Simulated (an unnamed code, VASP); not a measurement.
# Cross-check of MgO between VASP and the unnamed code, part 2 of 3

Wanted: the spread between two codes on one cell, functional and k mesh. The cell is taken from a series of runs on this material, whose earlier steps may have relaxed, scaled, displaced or heated it; both programs get it as it stands.

VASP 6.6.1 and the unnamed code.

So far: Starting point; the unnamed code: zone-centre phonons, PBEsol.

## Step 3: VASP: zone-centre phonons, PBEsol

Level of this step: PBEsol; plane waves and PAW (Mg, O) (VASP).

The same cell, functional and mesh now go to VASP, with its own data sets.

Lines of VASP's logs that name or quote its potential files are left out.

Input file INCAR:

```
SYSTEM = MgO
PREC = Accurate
ENCUT = 600
EDIFF = 1E-08
NELM = 120
ISMEAR = 0
SIGMA = 0.01
LREAL = .FALSE.
ALGO = Normal
GGA = PS
NBANDS = 14
LORBIT = 11
LWAVE = .FALSE.
LCHARG = .FALSE.
ISIF = 2
IBRION = 8
LEPSILON = .TRUE.
LASPH = .TRUE.
GGA_COMPAT = .FALSE.
EFERMI = MIDGAP
KPAR = 2
```

Input file POSCAR:

```
MgO
1.0
    3.3032685815      0.0000000000      0.0000000000
   -1.6516342908      2.8607145071      0.0000000000
    0.0000000000      0.0000000000      5.0201178045
Mg O
2 2
Direct
    0.3333333334      0.6666666668      0.0037098154
    0.6666666668      0.3333333334      0.5037098154
    0.3333333334      0.6666666668      0.4008901846
    0.6666666668      0.3333333334      0.9008901846
```

Input file KPOINTS:

```
Automatic mesh
0
Gamma
9 9 6
0 0 0
```

Potentials, in the order of the species: Mg and O (PBE family, release 64).

Run with:

```bash
mpirun -np 2 vasp_std
```

What it wrote:

```text
[banner, memory and clock lines left out]
running    2 mpi-ranks, on    1 nodes
 distrk:  each k-point on    1 cores,    2 groups
 distr:  one band on    1 cores,    1 groups

 POSCAR found type information on POSCAR MgO
 POSCAR found :  2 types and       4 ions
|                                                                             |
|               ----> ADVICE to this user running VASP <----                  |
|                                                                             |
|     You enforced a specific xc type in the INCAR file but a different       |
|     [... a line on the potential file left out ...]
|     I HOPE YOU KNOW WHAT YOU ARE DOING!                                     |
|                                                                             |

 LDA part: xc-table for (Slater+PW92), standard interpolation
 POSCAR, INCAR and KPOINTS ok, starting setup
 FFT: planning ... GRIDC
 FFT: planning ... GRID_SOFT
 FFT: planning ... GRID
 WAVECAR not read
 entering main loop
       N       E                     dE             d eps       ncg     rms          rms(c)
DAV:   1     0.729888463196E+02    0.72989E+02   -0.81849E+03  1344   0.113E+03
DAV:   2    -0.231677242956E+02   -0.96157E+02   -0.87228E+02  1794   0.226E+02
DAV:   3    -0.283969084789E+02   -0.52292E+01   -0.52055E+01  1632   0.554E+01
DAV:   4    -0.284227086542E+02   -0.25800E-01   -0.25797E-01  1662   0.459E+00
DAV:   5    -0.284228471317E+02   -0.13848E-03   -0.13847E-03  1644   0.333E-01    0.109E+01
DAV:   6    -0.246618442548E+02    0.37610E+01   -0.12479E+01  1392   0.280E+01    0.385E+00
DAV:   7    -0.245861898058E+02    0.75654E-01   -0.19018E-01  1470   0.392E+00    0.215E+00
DAV:   8    -0.245576537667E+02    0.28536E-01   -0.91106E-02  1596   0.370E+00    0.455E-01
DAV:   9    -0.245554648623E+02    0.21889E-02   -0.62909E-03  1716   0.734E-01    0.114E-01
DAV:  10    -0.245559583898E+02   -0.49353E-03   -0.37018E-04  1434   0.167E-01    0.148E-02
DAV:  11    -0.245559653022E+02   -0.69124E-05   -0.13385E-05  1836   0.273E-02    0.129E-02
DAV:  12    -0.245559643622E+02    0.93999E-06   -0.44499E-06  1488   0.193E-02    0.201E-03
DAV:  13    -0.245559643683E+02   -0.60433E-08   -0.17986E-07  1752   0.396E-03    0.679E-04
DAV:  14    -0.245559643792E+02   -0.10951E-07   -0.74454E-09  1170   0.953E-04    0.265E-04
DAV:  15    -0.245559643942E+02   -0.15029E-07   -0.79264E-09   996   0.787E-04    0.870E-05
DAV:  16    -0.245559643979E+02   -0.36644E-08   -0.54467E-10   906   0.218E-04
   1 F= -.24555964E+02 E0= -.24555964E+02  d E =0.000000E+00
 Linear response reoptimize wavefunctions to high precision
DAV:   1    -0.245559643989E+02   -0.98566E-09   -0.78877E-11  1086   0.898E-05
DAV:   2    -0.245559643989E+02   -0.35016E-10   -0.58426E-12   876   0.200E-05
 Linear response G [H, r] |phi>, progress :
  Direction:   1
       N       E                     dE             d eps       ncg     rms
RMM:   1    -0.552532028415E+02   -0.55253E+02    0.94668E+01  3049   0.712E+01
RMM:   2    -0.559094351820E+02   -0.65623E+00   -0.14620E+00  2220   0.970E+00
RMM:   3    -0.559173904270E+02   -0.79552E-02   -0.10993E-02  2356   0.684E-01
RMM:   4    -0.559175593707E+02   -0.16894E-03    0.19653E-05  2449   0.635E-02
RMM:   5    -0.559175699529E+02   -0.10582E-04    0.41309E-06  2509   0.715E-03
RMM:   6    -0.559175707466E+02   -0.79371E-06   -0.27874E-06  2500   0.204E-03
RMM:   7    -0.559175708177E+02   -0.71113E-07   -0.34866E-06  1933   0.150E-03
RMM:   8    -0.559175708275E+02   -0.98299E-08   -0.35917E-06  1601   0.146E-03
RMM:   9    -0.559175708275E+02    0.41943E-10   -0.36360E-06  1611   0.146E-03
RMM:  10    -0.559175708273E+02    0.14909E-09   -0.39209E-06  1570   0.146E-03
 Linear response G [H, r] |phi>, progress :
  Direction:   2
       N       E                     dE             d eps       ncg     rms
RMM:   1    -0.577475864083E+02   -0.57748E+02    0.61265E+01  2971   0.709E+01
RMM:   2    -0.591883377911E+02   -0.14408E+01   -0.14910E+00  2268   0.969E+00
RMM:   3    -0.591987264719E+02   -0.10389E-01   -0.13089E-02  2373   0.693E-01
RMM:   4    -0.591989316878E+02   -0.20522E-03    0.74751E-05  2447   0.624E-02
RMM:   5    -0.591989471369E+02   -0.15449E-04    0.16949E-05  2528   0.709E-03
RMM:   6    -0.591989485546E+02   -0.14177E-05    0.39142E-06  2517   0.200E-03
RMM:   7    -0.591989487016E+02   -0.14701E-06    0.24575E-06  1941   0.145E-03
RMM:   8    -0.591989487151E+02   -0.13554E-07    0.23182E-06  1612   0.141E-03
RMM:   9    -0.591989487151E+02    0.29729E-10    0.22936E-06  1651   0.141E-03
RMM:  10    -0.591989487149E+02    0.25243E-09    0.20918E-06  1597   0.141E-03
 Linear response G [H, r] |phi>, progress :
  Direction:   3
       N       E                     dE             d eps       ncg     rms
RMM:   1    -0.580163122070E+02   -0.58016E+02    0.65341E+01  2966   0.708E+01
[...]
Linear response to external field (no local field effect), progress :
  Direction:   3
       N       E                     dE             d eps       ncg     rms          rms(c)
RMM:   1    -0.277962927135E+00   -0.27796E+00   -0.98842E-01  2728   0.244E+00
RMM:   2    -0.282815861273E+00   -0.48529E-02   -0.37468E-03  2168   0.350E-01
RMM:   3    -0.282845341160E+00   -0.29480E-04   -0.33061E-05  2342   0.277E-02
[...]
Direction:   3
       N       E                     dE             d eps       ncg     rms          rms(c)
RMM:   1    -0.277962927135E+00   -0.27796E+00   -0.98842E-01  2728   0.244E+00
RMM:   2    -0.282815864170E+00   -0.48529E-02   -0.37469E-03  2168   0.350E-01    0.810E-01
RMM:   3    -0.279849374251E+00    0.29665E-02   -0.31284E-03  2186   0.426E-01    0.486E-01
RMM:   4    -0.296913386981E+00   -0.17064E-01   -0.60005E-03  2167   0.620E-01    0.471E-02
RMM:   5    -0.298376853677E+00   -0.14635E-02   -0.80265E-05  2369   0.745E-02    0.199E-02
RMM:   6    -0.299105090117E+00   -0.72824E-03   -0.12252E-05  2275   0.263E-02    0.420E-03
RMM:   7    -0.299292537993E+00   -0.18745E-03   -0.16644E-06  2313   0.911E-03    0.133E-03
RMM:   8    -0.299275029974E+00    0.17508E-04   -0.17777E-07  2367   0.275E-03    0.240E-04
RMM:   9    -0.299278893602E+00   -0.38636E-05   -0.33762E-09  2347   0.519E-04    0.393E-05
RMM:  10    -0.299277914309E+00    0.97929E-06   -0.13839E-09  1733   0.104E-04    0.120E-05
RMM:  11    -0.299277671467E+00    0.24284E-06   -0.35755E-09  1485   0.882E-05    0.218E-06
 change of polarisation eV/A/(eV/A) component  3 :    -0.040    -0.032     0.547
 dielectric tensor                  component  3 :    -0.151    -0.122     3.085
 Linear response DOF=           4
 Linear response progress:
  Degree of freedom:   1/  4
       N       E                     dE             d eps       ncg     rms          rms(c)
RMM:   1    -0.238321384405E-02   -0.23832E-02   -0.39659E-04 13437   0.603E-01
RMM:   2    -0.232848913152E-02    0.54725E-04   -0.22788E-04 11470   0.112E-01    0.517E-02
RMM:   3    -0.228949389246E-02    0.38995E-04   -0.29502E-05 11763   0.395E-02    0.278E-02
RMM:   4    -0.229467994262E-02   -0.51861E-05   -0.28388E-05 11586   0.398E-02    0.437E-03
RMM:   5    -0.229675702986E-02   -0.20771E-05   -0.24777E-07 12076   0.769E-03    0.585E-04
RMM:   6    -0.229667742407E-02    0.79606E-07    0.57405E-08 11992   0.106E-03    0.264E-04
RMM:   7    -0.229644142208E-02    0.23600E-06   -0.80615E-09 12588   0.479E-04    0.368E-05
RMM:   8    -0.229646287632E-02   -0.21454E-07    0.21427E-09 12733   0.540E-05    0.940E-06
RMM:   9    -0.229645488252E-02    0.79938E-08   -0.27963E-09 12921   0.188E-05    0.186E-06
 first order change of Fermi-energy  -0.50587E-05
 force on displaced ion       1 direction 1 : -10.302   0.000   0.000
 Born effective charge ion    1 direction 1 :   1.793   0.000   0.000
 Linear response progress:
  Degree of freedom:   2/  4
       N       E                     dE             d eps       ncg     rms          rms(c)
RMM:   1    -0.814693194865E-02   -0.81469E-02   -0.21000E-02  4916   0.848E-01
RMM:   2    -0.405580751217E-02    0.40911E-02   -0.12481E-03  2803   0.223E-01    0.701E-02
RMM:   3    -0.387503082218E-02    0.18078E-03   -0.19388E-04  2842   0.987E-02    0.302E-02
RMM:   4    -0.383625363598E-02    0.38777E-04   -0.28430E-05  2960   0.234E-02    0.183E-02
RMM:   5    -0.380787663982E-02    0.28377E-04   -0.32999E-05  2993   0.325E-02    0.329E-03
RMM:   6    -0.380012136149E-02    0.77553E-05   -0.30147E-06  2994   0.729E-03    0.995E-04
RMM:   7    -0.379906872342E-02    0.10526E-05   -0.37906E-07  3103   0.127E-03    0.425E-04
RMM:   8    -0.379904508622E-02    0.23637E-07    0.22750E-07  3077   0.636E-04    0.834E-05
RMM:   9    -0.379918126148E-02   -0.13618E-06    0.23029E-08  3180   0.169E-04    0.363E-05
RMM:  10    -0.379921982344E-02   -0.38562E-07   -0.14834E-08  3122   0.665E-05    0.444E-06
RMM:  11    -0.379921564783E-02    0.41756E-08   -0.16880E-09  3228   0.133E-05    0.149E-06
 first order change of Fermi-energy  -0.37690E+00
 force on displaced ion       1 direction 3 :  -0.000   0.000 -11.737
 Born effective charge ion    1 direction 3 :   0.000   0.000   1.900
 Linear response progress:
  Degree of freedom:   3/  4
       N       E                     dE             d eps       ncg     rms          rms(c)
RMM:   1    -0.360807169211E+00   -0.36081E+00    0.40083E-01 13399   0.419E+00
RMM:   2    -0.359893471993E+00    0.91370E-03   -0.26947E-03 11262   0.370E-01    0.129E-01
RMM:   3    -0.361199400079E+00   -0.13059E-02   -0.54099E-04 10553   0.155E-01    0.683E-02
RMM:   4    -0.363218435291E+00   -0.20190E-02   -0.55385E-04 10443   0.159E-01    0.177E-02
RMM:   5    -0.363179840613E+00    0.38595E-04   -0.11855E-05 12015   0.267E-02    0.156E-03
RMM:   6    -0.363180963972E+00   -0.11234E-05   -0.11855E-07 12617   0.294E-03    0.926E-04
RMM:   7    -0.363173212141E+00    0.77518E-05   -0.18085E-08 12556   0.109E-03    0.100E-04
RMM:   8    -0.363173581108E+00   -0.36897E-06   -0.51643E-09 12272   0.177E-04    0.369E-05
RMM:   9    -0.363173578513E+00    0.25948E-08    0.24354E-09 12810   0.140E-04    0.413E-06
 first order change of Fermi-energy  -0.25057E-04
 force on displaced ion       3 direction 1 : -10.341  -0.000  -0.000
 Born effective charge ion    3 direction 1 :  -1.794   0.000   0.000
 Linear response progress:
  Degree of freedom:   4/  4
       N       E                     dE             d eps       ncg     rms          rms(c)
RMM:   1    -0.376535025648E+00   -0.37654E+00    0.39385E-01  3417   0.419E+00
RMM:   2    -0.375431681392E+00    0.11033E-02   -0.26545E-03  2801   0.363E-01    0.126E-01
RMM:   3    -0.376320213596E+00   -0.88853E-03   -0.79799E-04  2592   0.181E-01    0.628E-02
RMM:   4    -0.377868376679E+00   -0.15482E-02   -0.68638E-04  2619   0.164E-01    0.158E-02
RMM:   5    -0.377872960148E+00   -0.45835E-05   -0.20537E-05  3006   0.286E-02    0.823E-03
RMM:   6    -0.377862956782E+00    0.10003E-04   -0.28358E-06  3057   0.110E-02    0.118E-03
RMM:   7    -0.377881562071E+00   -0.18605E-04   -0.49133E-08  2876   0.188E-03    0.547E-04
RMM:   8    -0.377881283043E+00    0.27903E-06   -0.18269E-08  3090   0.869E-04    0.976E-05
RMM:   9    -0.377880364672E+00    0.91837E-06   -0.55548E-08  3198   0.209E-04    0.379E-05
RMM:  10    -0.377880503878E+00   -0.13921E-06   -0.94717E-08  3134   0.135E-04    0.917E-06
RMM:  11    -0.377880562271E+00   -0.58393E-07   -0.65046E-09  3239   0.890E-05    0.338E-06
RMM:  12    -0.377880612811E+00   -0.50539E-07   -0.17832E-08  3201   0.833E-05    0.810E-07
RMM:  13    -0.377880610720E+00    0.20902E-08   -0.93607E-10  2779   0.791E-05    0.283E-07
 first order change of Fermi-energy   0.37694E+00
 force on displaced ion       3 direction 3 :   0.000  -0.000 -11.342
 Born effective charge ion    3 direction 3 :   0.000  -0.000  -1.901
 Born effective charges drift removed
 Linear response finished
```

[end of part 2 of 3]

[Lines on the potential files, build, host, timing and source positions are cut from VASP's logs without a mark.]

[Logs are printed without paths, hosts, clocks, repeated set-up lines and the standing remarks that a program may print on its own settings, such as how far it seeks lower states.]

[Hosts, paths, dates, database ids (printed as entryN), source tags and the programs' standing remarks are cut or masked in the printed files.]

[VASP runs that did not converge can be left out without a line of their own.]
